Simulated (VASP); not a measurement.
Set up this calculation in VASP 6.6.1, as the native input.

```
Task                   : md scan
Functional             : PBE
Potentials or basis    : VASP PAW PBE potentials, release 64 (Ba_sv, Te)
Cutoff                 : 230 eV
k mesh                 : 6 × 6 × 6
Occupations            : gaussian, width 0.03 eV
Spin                   : no spin polarisation
Mode name              : optical mode at Gamma along x
Step ang               : 0.02
Start ang              : -0.08
Mode mass amu          : 66.1425
Ladder                 : scan
Ladder role            : point
Ladder axis            : ENCUT
Ladder value           : 230
Further INCAR settings : ALGO = Normal; EDIFF = 1e-07; ISYM = 0; IBRION = 0; POTIM = 1; NSW = 9
```

The structure of BaTe lies in POSCAR:

```
BaTe
1.0
    4.2624660000      0.0000000000      0.0000000000
    0.0000000000      4.2624660000      0.0000000000
    0.0000000000      0.0000000000      4.2624660000
Ba Te
1 1
Direct
   -0.0090396895      0.0000000000      0.0000000000
    0.5097287887      0.5000000000      0.5000000000

    0.0096328423   0.0000000000   0.0000000000
   -0.0103671577   0.0000000000   0.0000000000
```

The cell comes from a database or a generator and needn't be the stable form of this composition.

One way to write it, as run:

INCAR

```
GGA = PE
PREC = Accurate
ENCUT = 230
EDIFF = 1E-7
ALGO = Normal
LREAL = F
LASPH = T
ISMEAR = 0
SIGMA = 0.03
ISYM = 0
LWAVE = F
LCHARG = F
IBRION = 0
SMASS = -2
POTIM = 1
NSW = 9
NELMIN = 4
KPAR = 2
```

KPOINTS

```
Automatic mesh
0
Gamma
  6 6 6
  0 0 0
```

Potentials or basis: VASP PAW PBE potentials, release 64 (Ba_sv, Te).

Command:

```sh
$ cat potpaw_PBE.64/Ba_sv/POTCAR potpaw_PBE.64/Te/POTCAR > POTCAR
$ mpirun -np 2 vasp_std > vasp.out
```

It took 36 s on 2 MPI ranks on Intel(R) Xeon(R) Platinum 8259CL CPU @ 2.50GHz (Skylake/Cascade Lake), on a shared host, peak memory 0.19 GiB a rank.
